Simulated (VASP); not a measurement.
# Core-hole spectrum of MoS2, part 3 of 4

What does the core hole do to the absorption edge in MoS2? The cell has space group P6_3/mmc. The start is a cell from a database of measured crystal structures.

VASP 6.6.1, plane waves and PAW; the level of theory is named at each step.

Still holding for the runs below: This run has no spin polarisation, although Mo can carry a moment.

So far: The structure; Supercell without a hole.

The database entry behind the starting cell differs from later determinations by our own check (about 0.3 % long), so it need not match the best structure at ambient conditions.

### 3. L2,3 edge, Wyckoff site Mo c, full hole

This step: supercell core-hole method, PBE, full hole, no spin polarisation; plane waves and PAW (Mo_sv, Mo_sv, S) (VASP 6.6.1).

One core electron is taken from the first atom, which POSCAR lists as a species of its own, and NELECT stays that of the neutral valence shell, so the cell is charged against a background. NBANDS covers the range above the edge. The first density still holds the charge taken from the core, which is what the BRMIX lines of the log report.

File INCAR:

```
SYSTEM = MoS2
PREC = Accurate
ENCUT = 400
EDIFF = 1E-06
NELM = 100
ISMEAR = 0
SIGMA = 0.05
LREAL = Auto
ALGO = Normal
GGA = PE
NBANDS = 784
LASPH = .TRUE.
LWAVE = .FALSE.
LCHARG = .FALSE.
ICORELEVEL = 2
CLNT = 1
CLN = 2
CLL = 1
CLZ = 1
CH_LSPEC = .TRUE.
CH_NEDOS = 1500
CH_SIGMA = 0.5
NELECT = 468
```

File POSCAR:

```
MoS2
1.0
    9.5070000000      0.0000000000      0.0000000000
   -4.7535000000      8.2333035138      0.0000000000
    0.0000000000      0.0000000000     12.3240000000
Mo Mo S
1 17 36
Direct
    0.1111111111      0.2222222222      0.2500000000
    0.1111111111      0.5555555556      0.2500000000
    0.1111111111      0.8888888889      0.2500000000
    0.4444444444      0.2222222222      0.2500000000
    0.4444444444      0.5555555556      0.2500000000
    0.4444444444      0.8888888889      0.2500000000
    0.7777777778      0.2222222222      0.2500000000
    0.7777777778      0.5555555556      0.2500000000
    0.7777777778      0.8888888889      0.2500000000
    0.2222222222      0.1111111111      0.7500000000
    0.2222222222      0.4444444444      0.7500000000
    0.2222222222      0.7777777778      0.7500000000
    0.5555555556      0.1111111111      0.7500000000
    0.5555555556      0.4444444444      0.7500000000
    0.5555555556      0.7777777778      0.7500000000
    0.8888888889      0.1111111111      0.7500000000
    0.8888888889      0.4444444444      0.7500000000
    0.8888888889      0.7777777778      0.7500000000
    0.1111111111      0.2222222222      0.6230000000
    0.1111111111      0.5555555556      0.6230000000
    0.1111111111      0.8888888889      0.6230000000
    0.4444444444      0.2222222222      0.6230000000
    0.4444444444      0.5555555556      0.6230000000
    0.4444444444      0.8888888889      0.6230000000
    0.7777777778      0.2222222222      0.6230000000
    0.7777777778      0.5555555556      0.6230000000
    0.7777777778      0.8888888889      0.6230000000
    0.2222222222      0.1111111111      0.1230000000
    0.2222222222      0.4444444444      0.1230000000
    0.2222222222      0.7777777778      0.1230000000
    0.5555555556      0.1111111111      0.1230000000
    0.5555555556      0.4444444444      0.1230000000
    0.5555555556      0.7777777778      0.1230000000
    0.8888888889      0.1111111111      0.1230000000
    0.8888888889      0.4444444444      0.1230000000
    0.8888888889      0.7777777778      0.1230000000
    0.1111111111      0.2222222222      0.8770000000
    0.1111111111      0.5555555556      0.8770000000
    0.1111111111      0.8888888889      0.8770000000
    0.4444444444      0.2222222222      0.8770000000
    0.4444444444      0.5555555556      0.8770000000
    0.4444444444      0.8888888889      0.8770000000
    0.7777777778      0.2222222222      0.8770000000
    0.7777777778      0.5555555556      0.8770000000
    0.7777777778      0.8888888889      0.8770000000
    0.2222222222      0.1111111111      0.3770000000
    0.2222222222      0.4444444444      0.3770000000
    0.2222222222      0.7777777778      0.3770000000
    0.5555555556      0.1111111111      0.3770000000
    0.5555555556      0.4444444444      0.3770000000
    0.5555555556      0.7777777778      0.3770000000
    0.8888888889      0.1111111111      0.3770000000
    0.8888888889      0.4444444444      0.3770000000
    0.8888888889      0.7777777778      0.3770000000
```

File KPOINTS:

```
Automatic mesh
0
Gamma
2 2 2
0 0 0
```

Potentials, in the order of the species: Mo_sv, Mo_sv and S (PBE family, release 64).

Run with:

```
mpirun -np 8 vasp_std
```

Output:

```text
[banner, memory and clock lines left out]
running    8 mpi-ranks, on    1 nodes
 distrk:  each k-point on    8 cores,    1 groups
 distr:  one band on    1 cores,    8 groups

 POSCAR found type information on POSCAR MoMoS
 POSCAR found :  3 types and      54 ions
 [... a notice as in an earlier step ...]

 LDA part: xc-table for (Slater+PW92), standard interpolation
 POSCAR, INCAR and KPOINTS ok, starting setup
 FFT: planning ... GRIDC
 FFT: planning ... GRID_SOFT
 FFT: planning ... GRID
 WAVECAR not read
 entering main loop
       N       E                     dE             d eps       ncg     rms          rms(c)
DAV:   1     0.411827706710E+04    0.41183E+04   -0.17817E+05  6384   0.464E+02
DAV:   2    -0.399886239722E+03   -0.45182E+04   -0.42792E+04  7256   0.188E+02
DAV:   3    -0.598764411674E+03   -0.19888E+03   -0.19527E+03  7328   0.409E+01
DAV:   4    -0.600387387032E+03   -0.16230E+01   -0.16221E+01  7216   0.366E+00
DAV:   5    -0.600402934032E+03   -0.15547E-01   -0.15546E-01  7368   0.347E-01BRMIX: very serious problems
 the old and the new charge density differ
 old charge density:   469.00000 new  468.00000
    0.148E+02
DAV:   6    -0.600133962754E+03    0.26897E+00   -0.57454E+01  6872   0.147E+01    0.555E+01
DAV:   7    -0.572585827625E+03    0.27548E+02   -0.10170E+01  6712   0.829E+00    0.403E+01
DAV:   8    -0.566386056333E+03    0.61998E+01   -0.75229E+00  6688   0.534E+00    0.371E+01
DAV:   9    -0.564186830489E+03    0.21992E+01   -0.16831E+00  6880   0.141E+00    0.304E+01
DAV:  10    -0.563340211447E+03    0.84662E+00   -0.38638E-01  7040   0.111E+00    0.101E+01
DAV:  11    -0.563145970520E+03    0.19424E+00   -0.32672E-01  7016   0.109E+00    0.372E+00
DAV:  12    -0.562941324417E+03    0.20465E+00   -0.66851E-02  6888   0.594E-01    0.216E+00
DAV:  13    -0.562929809436E+03    0.11515E-01   -0.13325E-02  7040   0.156E-01    0.761E-01
DAV:  14    -0.562928976518E+03    0.83292E-03   -0.26864E-03  7376   0.641E-02    0.482E-01
DAV:  15    -0.562928660094E+03    0.31642E-03   -0.48213E-04  7320   0.359E-02    0.132E-01
DAV:  16    -0.562928625942E+03    0.34152E-04   -0.22922E-04  7240   0.250E-02    0.184E-01
DAV:  17    -0.562928573745E+03    0.52198E-04   -0.34426E-05  7144   0.133E-02    0.589E-02
DAV:  18    -0.562928578881E+03   -0.51363E-05   -0.34727E-05  7056   0.981E-03    0.101E-01
DAV:  19    -0.562928563168E+03    0.15713E-04   -0.69786E-06  7168   0.401E-03    0.294E-02
DAV:  20    -0.562928561521E+03    0.16472E-05   -0.28655E-06  7088   0.187E-03    0.546E-03
DAV:  21    -0.562928561737E+03   -0.21669E-06   -0.22395E-07  4384   0.521E-04
   1 F= -.56292856E+03 E0= -.56292856E+03  d E =-.781169E-11
 Starting Core_Hole_Spec
 Ending Core_Hole_Spec
```

Wall time 9.2 min (8 MPI ranks of Intel Xeon 6975P-C (Granite Rapids), shared host); peak memory 3 GiB.

OUTCAR, selected parts (step 3):

```text
NELECT = 468

 ion  position               nearest neighbor table
   1  0.111  0.222  0.250-  28 2.41  34 2.41  46 2.41  52 2.41  47 2.41  29 2.41   4 3.17   7 3.17
                             3 3.17   9 3.17   5 3.17   2 3.17
   2  0.111  0.556  0.250-  35 2.41  53 2.41  48 2.41  30 2.41  29 2.41  47 2.41   5 3.17   8 3.17
                             6 3.17   3 3.17   7 3.17   1 3.17
   3  0.111  0.889  0.250-  30 2.41  36 2.41  48 2.41  54 2.41  28 2.41  46 2.41   6 3.17   9 3.17
                             2 3.17   4 3.17   8 3.17   1 3.17
   4  0.444  0.222  0.250-  28 2.41  46 2.41  32 2.41  50 2.41  49 2.41  31 2.41   1 3.17   3 3.17
                             6 3.17   7 3.17   5 3.17   8 3.17
   5  0.444  0.556  0.250-  29 2.41  47 2.41  33 2.41  51 2.41  50 2.41  32 2.41   2 3.17   6 3.17
                             1 3.17   9 3.17   8 3.17   4 3.17
   6  0.444  0.889  0.250-  30 2.41  48 2.41  31 2.41  49 2.41  33 2.41  51 2.41   3 3.17   2 3.17
                             5 3.17   4 3.17   7 3.17   9 3.17
   7  0.778  0.222  0.250-  31 2.41  49 2.41  34 2.41  52 2.41  35 2.41  53 2.41   1 3.17   9 3.17
                             6 3.17   2 3.17   4 3.17   8 3.17
   8  0.778  0.556  0.250-  32 2.41  50 2.41  36 2.41  54 2.41  53 2.41  35 2.41   2 3.17   9 3.17
                             3 3.17   5 3.17   7 3.17   4 3.17
   9  0.778  0.889  0.250-  33 2.41  51 2.41  36 2.41  54 2.41  52 2.41  34 2.41   3 3.17   8 3.17
                             7 3.17   1 3.17   5 3.17   6 3.17
  10  0.222  0.111  0.750-  22 2.41  40 2.41  37 2.41  19 2.41  39 2.41  21 2.41  16 3.17  11 3.17
                            12 3.17  18 3.17  14 3.17  13 3.17
  11  0.222  0.444  0.750-  23 2.41  41 2.41  37 2.41  19 2.41  38 2.41  20 2.41  17 3.17  10 3.17
                            16 3.17  14 3.17  12 3.17  15 3.17
  12  0.222  0.778  0.750-  24 2.41  42 2.41  39 2.41  21 2.41  20 2.41  38 2.41  18 3.17  10 3.17
                            13 3.17  17 3.17  15 3.17  11 3.17
  13  0.556  0.111  0.750-  25 2.41  43 2.41  42 2.41  24 2.41  22 2.41  40 2.41  16 3.17  14 3.17
                            17 3.17  15 3.17  12 3.17  10 3.17
  14  0.556  0.444  0.750-  26 2.41  44 2.41  40 2.41  22 2.41  41 2.41  23 2.41  17 3.17  13 3.17
                            10 3.17  18 3.17  11 3.17  15 3.17
  15  0.556  0.778  0.750-  27 2.41  45 2.41  41 2.41  23 2.41  42 2.41  24 2.41  18 3.17  16 3.17
                            13 3.17  12 3.17  11 3.17  14 3.17
  16  0.889  0.111  0.750-  19 2.41  25 2.41  37 2.41  43 2.41  27 2.41  45 2.41  13 3.17  10 3.17
                            17 3.17  15 3.17  11 3.17  18 3.17
  17  0.889  0.444  0.750-  20 2.41  38 2.41  25 2.41  43 2.41  26 2.41  44 2.41  14 3.17  11 3.17
                            13 3.17  16 3.17  12 3.17  18 3.17
  18  0.889  0.778  0.750-  21 2.41  27 2.41  39 2.41  45 2.41  44 2.41  26 2.41  15 3.17  12 3.17
                            10 3.17  16 3.17  14 3.17  17 3.17
  19  0.111  0.222  0.623-  10 2.41  16 2.41  11 2.41
  20  0.111  0.556  0.623-  17 2.41  12 2.41  11 2.41
  21  0.111  0.889  0.623-  12 2.41  18 2.41  10 2.41
[...]
53  0.889  0.444  0.377-   2 2.41   7 2.41   8 2.41
  54  0.889  0.778  0.377-   3 2.41   9 2.41   8 2.41

 Found      4 irreducible k-points:

   k-points           NKPTS =      4   k-points in BZ     NKDIM =      4   number of bands    NBANDS=    784

 the core state eigenenergies are
   1-  1s -20017.7838  2s  -2915.2635  2p  -2631.9335  3s   -506.8361  3p   -410.4324
       3d   -254.3064
   2-  1s -19809.4110  2s  -2789.5976  2p  -2492.5986  3s   -466.7744  3p   -369.4813
       3d   -211.3067
   3-  1s -19809.4110  2s  -2789.5976  2p  -2492.5986  3s   -466.7744  3p   -369.4813
       3d   -211.3067
   4-  1s -19809.4110  2s  -2789.5976  2p  -2492.5986  3s   -466.7744  3p   -369.4813
       3d   -211.3067
   5-  1s -19809.4110  2s  -2789.5976  2p  -2492.5986  3s   -466.7744  3p   -369.4813
       3d   -211.3067
   6-  1s -19809.3060  2s  -2789.4897  2p  -2492.4908  3s   -466.6706  3p   -369.3775
       3d   -211.2024
   7-  1s -19809.4110  2s  -2789.5976  2p  -2492.5986  3s   -466.7744  3p   -369.4813
       3d   -211.3067
   8-  1s -19809.3007  2s  -2789.4869  2p  -2492.4878  3s   -466.6669  3p   -369.3738
       3d   -211.1989
   9-  1s -19809.4110  2s  -2789.5976  2p  -2492.5986  3s   -466.7744  3p   -369.4813
       3d   -211.3067
  10-  1s -19808.8807  2s  -2789.0660  2p  -2492.0670  3s   -466.2460  3p   -368.9529
       3d   -210.7780
  11-  1s -19808.8807  2s  -2789.0660  2p  -2492.0670  3s   -466.2460  3p   -368.9529
       3d   -210.7780
  12-  1s -19808.8815  2s  -2789.0667  2p  -2492.0678  3s   -466.2467  3p   -368.9536
       3d   -210.7787
  13-  1s -19808.8815  2s  -2789.0667  2p  -2492.0678  3s   -466.2467  3p   -368.9536
       3d   -210.7787
  14-  1s -19808.8847  2s  -2789.0700  2p  -2492.0711  3s   -466.2498  3p   -368.9567
       3d   -210.7818
  15-  1s -19808.8815  2s  -2789.0667  2p  -2492.0678  3s   -466.2467  3p   -368.9536
       3d   -210.7787
  16-  1s -19808.8807  2s  -2789.0660  2p  -2492.0670  3s   -466.2460  3p   -368.9529
       3d   -210.7780
  17-  1s -19808.8847  2s  -2789.0700  2p  -2492.0711  3s   -466.2498  3p   -368.9567
       3d   -210.7818
  18-  1s -19808.8847  2s  -2789.0700  2p  -2492.0711  3s   -466.2498  3p   -368.9567
       3d   -210.7818
  19-  1s  -2392.2757  2s   -198.3114  2p   -143.0879
  20-  1s  -2392.2775  2s   -198.3130  2p   -143.0895
  21-  1s  -2392.2775  2s   -198.3130  2p   -143.0895
[...]
53-  1s  -2392.7099  2s   -198.7369  2p   -143.5143
  54-  1s  -2392.7099  2s   -198.7369  2p   -143.5143

 E-fermi :   7.6575

 k-point     1 :       0.0000    0.0000    0.0000
  band No.  band energies     occupation
    ...
    230       6.4331      2.00000
    231       6.4331      2.00000
    232       7.0183      2.00000
    233       7.0183      2.00000
    234       7.4325      2.00000
    235       7.8884      0.00000
    236       8.2610      0.00000
    237       8.2738      0.00000
    238       8.2738      0.00000
    239       8.6323      0.00000
    ...

 k-point     2 :       0.5000    0.0000    0.0000
  band No.  band energies     occupation
    ...
    230       6.5276      2.00000
    231       6.5282      2.00000
    232       6.5297      2.00000
    233       6.7535      2.00000
    234       6.7590      2.00000
    235       8.1130      0.00000
    236       8.1162      0.00000
    237       8.2625      0.00000
    238       8.4750      0.00000
    239       8.5398      0.00000
    ...

  Total       -6.5086805     -6.5086805     -4.7683508      0.0000000      0.0000000     -0.0000000
  in kB      -10.8102124    -10.8102124     -7.9197136      0.0000000      0.0000000     -0.0000000
  external PRESSURE =      -9.8467128 kB  Pullay stress =       0.0000000 kB

 POSITION                                       TOTAL-FORCE (eV/Angst)
 -----------------------------------------------------------------------------------
      0.00000      1.82962      3.08100        -0.000000     -0.000000     -0.000000
     -1.58450      4.57406      3.08100         0.105374     -0.055456     -0.000000
     -3.16900      7.31849      3.08100         0.004661      0.118985     -0.000000
      3.16900      1.82962      3.08100        -0.100713     -0.063529     -0.000000
      1.58450      4.57406      3.08100        -0.105374     -0.055456     -0.000000
     -0.00000      7.31849      3.08100        -0.000000     -0.000000     -0.000000
      6.33800      1.82962      3.08100         0.100713     -0.063529     -0.000000
      4.75350      4.57406      3.08100        -0.000000     -0.000000     -0.000000
      3.16900      7.31849      3.08100        -0.004661      0.118985     -0.000000
      1.58450      0.91481      9.24300        -0.002565      0.001481     -0.000000
      0.00000      3.65925      9.24300        -0.000000     -0.002962     -0.000000
     -1.58450      6.40368      9.24300         0.004878      0.002816     -0.000000
      4.75350      0.91481      9.24300        -0.000000     -0.005632     -0.000000
      3.16900      3.65925      9.24300        -0.001415     -0.000817     -0.000000
      1.58450      6.40368      9.24300        -0.004878      0.002816     -0.000000
      7.92250      0.91481      9.24300         0.002565      0.001481     -0.000000
      6.33800      3.65925      9.24300         0.001415     -0.000817     -0.000000
      4.75350      6.40368      9.24300        -0.000000      0.001634     -0.000000
      0.00000      1.82962      7.67785        -0.000000     -0.000000      0.093559
     -1.58450      4.57406      7.67785         0.003943      0.002664      0.082715
     -3.16900      7.31849      7.67785         0.004279      0.002083      0.082715
      3.16900      1.82962      7.67785         0.000335     -0.004747      0.082715
      1.58450      4.57406      7.67785        -0.003943      0.002664      0.082715
     -0.00000      7.31849      7.67785        -0.000000     -0.000000      0.086026
      6.33800      1.82962      7.67785        -0.000335     -0.004747      0.082715
      4.75350      4.57406      7.67785        -0.000000     -0.000000      0.091096
      3.16900      7.31849      7.67785        -0.004279      0.002083      0.082715
      1.58450      0.91481      1.51585        -0.202373      0.116840      0.332940
      0.00000      3.65925      1.51585        -0.000000     -0.233680      0.332940
     -1.58450      6.40368      1.51585         0.004392      0.002536      0.026472
      4.75350      0.91481      1.51585        -0.000000     -0.005072      0.026472
      3.16900      3.65925      1.51585         0.004192      0.002420      0.005078
      1.58450      6.40368      1.51585        -0.004392      0.002536      0.026472
      7.92250      0.91481      1.51585         0.202373      0.116840      0.332940
      6.33800      3.65925      1.51585        -0.004192      0.002420      0.005078
      4.75350      6.40368      1.51585        -0.000000     -0.004840      0.005078
      0.00000      1.82962     10.80815        -0.000000     -0.000000     -0.093559
     -1.58450      4.57406     10.80815         0.003943      0.002664     -0.082715
[...]
-----------------------------------------------------------------------------------
    total drift:                                0.000000     -0.000000      0.000000

  FREE ENERGIE OF THE ION-ELECTRON SYSTEM (eV)
  ---------------------------------------------------
  free  energy   TOTEN  =      -562.9285617373 eV

  energy  without entropy=     -562.9285617372  energy(sigma->0) =     -562.92856174

[... 7 parts as in an earlier step ...]

[... 2 further parts left out ...]
```

Numbers from this step:

```yaml
free_energy_toten: -562.9286 eV
fermi_energy: 7.657 eV
```

Smoothed further by a Gaussian, to a width of roughly 2 to 2.4 eV in all; heights scale with one over the cell volume; the energy axis is the program's own, and the fall at its high end is where NBANDS ends. Imaginary dielectric function times 10^5 against photon energy; read off at these points:

```csv
photon energy (eV),xx,zz
2506.0,2.1e-5,2.9e-5
2507.0,0.00136,0.00137
2508.0,0.0436,0.0359
2509.0,0.483,0.378
2510.0,1.77,1.53
2510.9,2.33,2.42
2511.0,2.29,2.43
2512.0,1.26,1.70
2513.0,0.428,0.695
2514.0,0.129,0.206
2515.0,0.0997,0.0538
2516.0,0.184,0.0690
2517.0,0.254,0.155
2518.0,0.322,0.257
2518.7,0.353,0.313
2519.0,0.351,0.326
2520.0,0.298,0.312
2521.0,0.284,0.277
2522.0,0.259,0.256
2523.0,0.214,0.228
2524.0,0.208,0.209
2525.0,0.197,0.197
2526.0,0.180,0.208
2527.0,0.150,0.181
2528.0,0.111,0.113
2529.0,0.120,0.101
2530.0,0.179,0.136
2531.0,0.202,0.170
2532.0,0.203,0.202
2533.0,0.202,0.196
2534.0,0.188,0.177
2535.0,0.147,0.150
2536.0,0.118,0.141
2537.0,0.152,0.173
2538.0,0.179,0.181
2539.0,0.164,0.159
2540.0,0.115,0.117
2541.0,0.0468,0.0570
2542.0,0.00889,0.0132
2543.0,6.9e-4,0.00121
2544.0,1.9e-5,4.0e-5
```

The smoothed xx curve reaches a tenth of its top at about 2509 eV.

[end of part 3 of 4]

[Lines on the potential files, build, host, timing and source positions are cut from VASP's logs without a mark.]

[Logs are printed without paths, hosts, clocks, repeated set-up lines and the standing remarks that a program may print on its own settings, such as how far it seeks lower states.]

[Hosts, paths, dates, database ids (printed as entryN), source tags and the programs' standing remarks are cut or masked in the printed files.]
